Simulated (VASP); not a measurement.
# HfGeTe (P4/nmm) in VASP: relaxation of cell and atoms with r2SCAN

Aim: the relaxation of cell and atoms of HfGeTe with r2SCAN.

Program: VASP 6.6.1. These are calculated values, not measurements. Logs are shortened: lines on timing, memory, paths and dates and some standing lists are left out, and cuts for length are marked.

**1. The cell of the first run**

Symmetry: P4/nmm, No. 129, tetragonal system. The conventional cell has a = 3.735 Å, b = 3.735 Å, c = 10.175 Å, α = 90.00°, β = 90.00°, γ = 90.00°. Hf (site symmetry 4mm) has 4 Ge at 2.83 Å and 4 Te at 2.96 Å and 4 Hf at 3.73 Å within 3.8 Å. Within 3.5 Å of Ge (site symmetry -4m2) lie 4 Ge at 2.64 Å and 4 Hf at 2.83 Å. Within 4.0 Å of Te (site symmetry 4mm) lie 4 Hf at 2.96 Å and 4 Te at 3.73 Å and 4 Ge at 3.93 Å.

**2. Relaxation of cell and atoms, r2SCAN**

POSCAR

```
HfGeTe
1.0
    3.7347900122      0.0000000000      0.0000000000
    0.0000000000      3.7347900122      0.0000000000
    0.0000000000      0.0000000000     10.1754134377
Hf Ge Te
2 2 2
Direct
    0.0000000000      0.5000000000      0.2086934078
    0.5000000000      0.0000000000      0.7913065922
    0.0000000000      0.0000000000      0.0000000000
    0.5000000000      0.5000000000      0.0000000000
    0.0000000000      0.5000000000      0.6603016967
    0.5000000000      0.0000000000      0.3396983033
```

INCAR.step1

```
SYSTEM = HfGeTe
ALGO = Normal
EDIFF = 1E-5
EDIFFG = -0.005
ENCUT = 550
GGA = PE
GGA_COMPAT = .FALSE.
IBRION = 2
ISIF = 3
ISMEAR = 0
KPAR = 4
LASPH = .TRUE.
LCHARG = .FALSE.
LREAL = .FALSE.
LWAVE = .TRUE.
NELM = 120
NELMIN = 4
NSW = 100
PREC = Accurate
SIGMA = 0.1
```

INCAR.step2

```
SYSTEM = HfGeTe
ALGO = Normal
EDIFF = 1E-7
EDIFFG = -0.005
ENCUT = 550
GGA_COMPAT = .FALSE.
IBRION = 2
ISIF = 3
ISMEAR = 0
ISTART = 1
KPAR = 4
LASPH = .TRUE.
LCHARG = .FALSE.
LMIXTAU = .TRUE.
LREAL = .FALSE.
LWAVE = .FALSE.
METAGGA = R2SCAN
NELM = 120
NELMIN = 4
NSW = 100
PREC = Accurate
SIGMA = 0.1
```

KPOINTS

```
k-points
0
G
  10 10 4
  0 0 0
```

Potentials or basis: VASP PAW PBE potentials, release 64 (Hf_pv, Ge_d, Te).

Run with:

```bash
cat potpaw_PBE.64/Hf_pv/POTCAR potpaw_PBE.64/Ge_d/POTCAR potpaw_PBE.64/Te/POTCAR > POTCAR
cp INCAR.step1 INCAR
mpirun -np 4 vasp_std > vasp.out
cp INCAR.step2 INCAR
mpirun -np 4 vasp_std > vasp.out
```

OUTCAR:

```text
SYSTEM = HfGeTe
   EDIFF = 1E-7
   EDIFFG = -0.005
   ENCUT = 550
   IBRION = 2
   ISIF = 3
   ISMEAR = 0
   ISTART = 1
   LASPH = .TRUE.
   LREAL = .FALSE.
   METAGGA = R2SCAN
   NELM = 120
   NELMIN = 4
   NSW = 100
   PREC = Accurate

 ion  position               nearest neighbor table
   1  0.000  0.500  0.209-   3 2.83   4 2.83   3 2.83   4 2.83   6 2.96   6 2.96   6 2.96   6 2.96

   2  0.500  0.000  0.791-   3 2.83   4 2.83   4 2.83   3 2.83   5 2.96   5 2.96   5 2.96   5 2.96

   3  0.000  0.000  0.000-   4 2.64   4 2.64   4 2.64   4 2.64   2 2.83   2 2.83   1 2.83   1 2.83

   4  0.500  0.500  0.000-   3 2.64   3 2.64   3 2.64   3 2.64   2 2.83   1 2.83   1 2.83   2 2.83

   5  0.000  0.500  0.660-   2 2.96   2 2.96   2 2.96   2 2.96
   6  0.500  0.000  0.340-   1 2.96   1 2.96   1 2.96   1 2.96

  LATTYP: Found a simple tetragonal cell.
 ALAT       =     3.7347900122
 C/A-ratio  =     2.7244941227

  Lattice vectors:

 A1 = (   3.7347900122,   0.0000000000,   0.0000000000)
 A2 = (   0.0000000000,   3.7347900122,   0.0000000000)
 A3 = (   0.0000000000,   0.0000000000,  10.1754134377)

Analysis of symmetry for initial positions (statically):
=====================================================================
 Subroutine PRICEL returns:
 Original cell was already a primitive cell.

 Routine SETGRP: Setting up the symmetry group for a
 simple tetragonal supercell.

 Subroutine GETGRP returns: Found 16 space group operations
 (whereof  8 operations were pure point group operations)
 out of a pool of 16 trial point group operations.

The static configuration has the point symmetry D_2d.
 The point group associated with its full space group is D_4h.

Analysis of symmetry for dynamics (positions and initial velocities):
=====================================================================
 Subroutine PRICEL returns:
 Original cell was already a primitive cell.

 Routine SETGRP: Setting up the symmetry group for a
 simple tetragonal supercell.

 Subroutine GETGRP returns: Found 16 space group operations
 (whereof  8 operations were pure point group operations)
 out of a pool of 16 trial point group operations.

The dynamic configuration has the point symmetry D_2d.
 The point group associated with its full space group is D_4h.

 Subroutine INISYM returns: Found 16 space group operations
 (whereof  8 operations are pure point group operations),
 and found     1 'primitive' translations

----------------------------------------------------------------------------------------

                                     Primitive cell

  volume of cell :     141.9333

  direct lattice vectors                    reciprocal lattice vectors
     3.734790012  0.000000000  0.000000000     0.267752671  0.000000000  0.000000000
     0.000000000  3.734790012  0.000000000     0.000000000  0.267752671  0.000000000
     0.000000000  0.000000000 10.175413438     0.000000000  0.000000000  0.098276105

  length of vectors
     3.734790012  3.734790012 10.175413438     0.267752671  0.267752671  0.098276105

  position of ions in fractional coordinates (direct lattice)
     0.000000000  0.500000000  0.208693408
     0.500000000  0.000000000  0.791306592
     0.000000000  0.000000000  0.000000000
     0.500000000  0.500000000  0.000000000
     0.000000000  0.500000000  0.660301697
     0.500000000  0.000000000  0.339698303

  ion indices of the primitive-cell ions
   primitive index   ion index
                 1           1
                 2           2
                 3           3
                 4           4
                 5           5
                 6           6

----------------------------------------------------------------------------------------

 KPOINTS: k-points

Automatic generation of k-mesh.
 Grid dimensions read from file:
 generate k-points for:   10   10    4

 Generating k-lattice:

  Cartesian coordinates                     Fractional coordinates (reciprocal lattice)
     0.026775267  0.000000000  0.000000000     0.100000000  0.000000000  0.000000000
     0.000000000  0.026775267  0.000000000     0.000000000  0.100000000  0.000000000
     0.000000000  0.000000000  0.024569026     0.000000000  0.000000000  0.250000000

  Length of vectors
     0.026775267  0.026775267  0.024569026

  Shift w.r.t. Gamma in fractional coordinates (k-lattice)
     0.000000000  0.000000000  0.000000000

 Subroutine IBZKPT returns following result:
 ===========================================

 Found     63 irreducible k-points:

 Following reciprocal coordinates:
            Coordinates               Weight
  0.000000  0.000000  0.000000      1.000000
  0.100000  0.000000  0.000000      4.000000
  0.200000  0.000000  0.000000      4.000000
  0.300000  0.000000  0.000000      4.000000
  0.400000  0.000000  0.000000      4.000000
  0.500000  0.000000  0.000000      2.000000
[... 16 lines left out ...]
  0.100000  0.000000  0.250000      8.000000
  0.200000  0.000000  0.250000      8.000000
 [... further k-points ...]
   k-points           NKPTS =     63   k-points in BZ     NKDIM =     63   number of bands    NBANDS=     36
   number of dos      NEDOS =    301   number of ions     NIONS =      6
   total plane-waves  NPLWV =  72000
   dimension x,y,z NGX =    30 NGY =   30 NGZ =   80
   dimension x,y,z NGXF=    60 NGYF=   60 NGZF=  160
   ions per type =               2   2   2
   NGX,Y,Z   is equivalent  to a cutoff of  13.35, 13.35, 13.07 a.u.
   NGXF,Y,Z  is equivalent  to a cutoff of  26.71, 26.71, 26.14 a.u.
 SYSTEM =  HfGeTe
   PREC   = accura    normal or accurate (medium, high low for compatibility)
   ISTART =      1    job   : 0-new  1-cont  2-samecut
   ICHARG =      0    charge: 1-file 2-atom 10-const
   ISPIN  =      1    spin polarized calculation?
   LNONCOLLINEAR =      F non collinear calculations
   LSORBIT =      F    spin-orbit coupling
   LASPH  =      T    aspherical Exc in radial PAW
   ENCUT  =  550.0 eV  40.42 Ry    6.36 a.u.   7.14  7.14 19.46*2*pi/ulx,y,z
   NELM   =    120;   NELMIN=  4; NELMDL=  0     # of ELM steps
   EDIFF  = 0.1E-06   stopping-criterion for ELM
   LREAL  =      F    real-space projection
   EDIFFG = -.5E-02   stopping-criterion for IOM
   NSW    =    100    number of steps for IOM
   IBRION =      2    ionic relax: 0-MD 1-quasi-New 2-CG
   NFREE  =      1    steps in history (QN), initial steepest desc. (CG)
   ISIF   =      3    stress and relaxation
   ISYM   =      2    0-nonsym 1-usesym 2-fastsym
   POTIM  = 0.5000    time-step for ionic-motion
   TEBEG  =    0.0;   TEEND  =   0.0 temperature during run
   PSTRESS=    0.0 pullay stress
   NELECT =      60.0000    total number of electrons
   NUPDOWN=      -1.0000    fix difference up-down
   EMIN   =  10.00;   EMAX   =-10.00  energy-range for DOS
   EFERMI =   0.00;   METHOD = LEGACY
   ISMEAR =     0;   SIGMA  =   0.10  broadening in eV -4-tet -1-fermi 0-gaus
   EFERMI_NEDOS =   21; number of points for ismear=-14 and -15
   IALGO  =     38    algorithm
   IMIX   =      4    mixing-type and parameters
     AMIX     =   0.40;   BMIX     =  1.00
     AMIX_MAG =   1.60;   BMIX_MAG =  1.00
  volume/ion in A,a.u.               =      23.66       159.64
  Fermi-wavevector in a.u.,A,eV,Ry     =   1.228656  2.321824 20.539307  1.509596
  Thomas-Fermi vector in A             =   2.363573
   LORBIT       =      0    0 simple, 1 ext, 2 COOP (PROOUT), +10 PAW based schemes
   METAGGA = R2SCAN    functional components
   LHFCALC =     F    Hartree Fock is set to
   AEXX    =    0.0000 exact exchange contribution
   IVDW    =     0    specifies the selected vdW correction
   LEPSILON=     F    determine dielectric tensor
   LRPA    =     F    only Hartree local field effects (RPA)
 conjugate gradient relaxation of ions
 non-spin polarized calculation
 Gauss-broadening in eV      SIGMA  =   0.10
  energy-cutoff  :      550.00
  volume of cell :      141.93
 maximum number of plane-waves:      4184
 NGX is ok and might be reduce to    30
   NGX = 15   NGY = 15   NGZ = 39

--------------------------------------- Ionic step        1  -------------------------------------------

 number of electron      59.9999983 magnetization

 Free energy of the ion-electron system (eV)
  ---------------------------------------------------
  ext. energy  EPLUGINS =         0.00000000
  ---------------------------------------------------
  free energy    TOTEN  =      -173.45183201 eV

  energy without entropy =     -173.44723036  energy(sigma->0) =     -173.44953118

------------------------ aborting loop because EDIFF is reached ----------------------------------------

  FORCE on cell =-STRESS in cart. coord.  units (eV):
  Direction    XX          YY          ZZ          XY          YZ          ZX
  --------------------------------------------------------------------------------------
  -------------------------------------------------------------------------------------
  Total       -0.3266185     -0.3266185     -0.3752808      0.0000000      0.0000000     -0.0000000
  in kB       -3.6869467     -3.6869467     -4.2362589      0.0000000      0.0000000     -0.0000000
  external PRESSURE =      -3.8700508 kB  Pullay stress =       0.0000000 kB
[... 65 lines left out ...]
  energy  without entropy=     -173.4471927926  energy(sigma->0) =     -173.44948204

--------------------------------------- Ionic step        3  -------------------------------------------

 number of electron      59.9999983 magnetization

 Free energy of the ion-electron system (eV)
  ---------------------------------------------------
  ext. energy  EPLUGINS =         0.00000000
  ---------------------------------------------------
  free energy    TOTEN  =      -173.45260652 eV

  energy without entropy =     -173.44801748  energy(sigma->0) =     -173.45031200

 E-fermi :   6.3170     XC(G=0): -11.1776

 val. band max:        6.2283117356   @ k =   0.3000   0.1000   0.2500
 cond. band min:       6.3282633192   @ k =   0.3000   0.1000   0.5000
 fundamental gap:      0.0999515836
 Fermi energy:         6.3170426403

 k-point     1 :       0.0000    0.0000    0.0000
  band No.  band energies     occupation
      1     -26.2599      2.00000
      2     -26.2521      2.00000
      3     -26.1373      2.00000
      4     -26.1373      2.00000
      5     -26.1369      2.00000
      6     -26.1369      2.00000
[... 925 lines left out ...]
     35       8.9140      0.00000
     36       8.9524      0.00000

 [... further k-points ...]

------------------------ aborting loop because EDIFF is reached ----------------------------------------

  FORCE on cell =-STRESS in cart. coord.  units (eV):
  Direction    XX          YY          ZZ          XY          YZ          ZX
  --------------------------------------------------------------------------------------
  -------------------------------------------------------------------------------------
  Total        0.0256901      0.0256901     -0.0108160      0.0000000      0.0000000      0.0000000
  in kB        0.2911918      0.2911918     -0.1225966      0.0000000      0.0000000      0.0000000
  external PRESSURE =       0.1532623 kB  Pullay stress =       0.0000000 kB
[... 21 lines left out ...]
  FREE ENERGIE OF THE ION-ELECTRON SYSTEM (eV)
  ---------------------------------------------------
  free  energy   TOTEN  =      -173.4526065242 eV

  energy  without entropy=     -173.4480174781  energy(sigma->0) =     -173.45031200

 reached required accuracy - stopping structural energy minimisation
```

It took 18 min on 4 MPI ranks of Intel Xeon 6975P-C (Granite Rapids), shared host; peak memory 0.52 GiB.

Results:

| Quantity | Value |
| --- | --- |
| Free energy | -173.4526 eV |
| Relaxed volume | 23.56 Å³/atom |
| Relaxed cell | a = 3.730 Å, b = 3.730 Å, c = 10.160 Å, α = 90.00°, β = 90.00°, γ = 90.00° |
| Space group after relaxing (to 0.1 Å) | P4/nmm (No. 129) |
| Energy gained by relaxing | 0.1 meV/atom |
| Ionic steps | 3 |
| Pressure after relaxing | 0.0 GPa |
| Largest force after relaxing | 0.005 eV/Å |
| Band gap on the k mesh | zero (bands 30 and 31 overlap by 0.38 eV) |

Forces in eV/Å, atoms in the order of the input:
```
Hf   0.000  0.000 -0.004
Hf   0.000  0.000  0.004
Ge   0.000  0.000  0.000
Ge   0.000  0.000  0.000
Te   0.000  0.000 -0.005
Te   0.000  0.000  0.005
```

The path:
```tsv
step	energy change (eV)	largest force (eV/Å)	pressure (GPa)	volume (Å³)
1	0.0000	0.0431	-0.39	141.93
2	0.0001	0.0364	0.43	140.76
3	-0.0008	0.0048	0.02	141.35
```

Final structure:
```
Hf Ge Te
1.0
     3.72991    0.00000    0.00000
     0.00000    3.72991    0.00000
     0.00000    0.00000   10.16015
Hf Ge Te
2 2 2
Direct
  0.00000 0.50000 0.20859
  0.50000 0.00000 0.79141
  0.00000 0.00000 0.00000
  0.50000 0.50000 0.00000
  0.00000 0.50000 0.66035
  0.50000 0.00000 0.33965
```

Caveat: the PAW data sets were made with another functional, which shifts forces and pressure a little; spin-orbit coupling is left out, which moves the levels of the heavy elements.
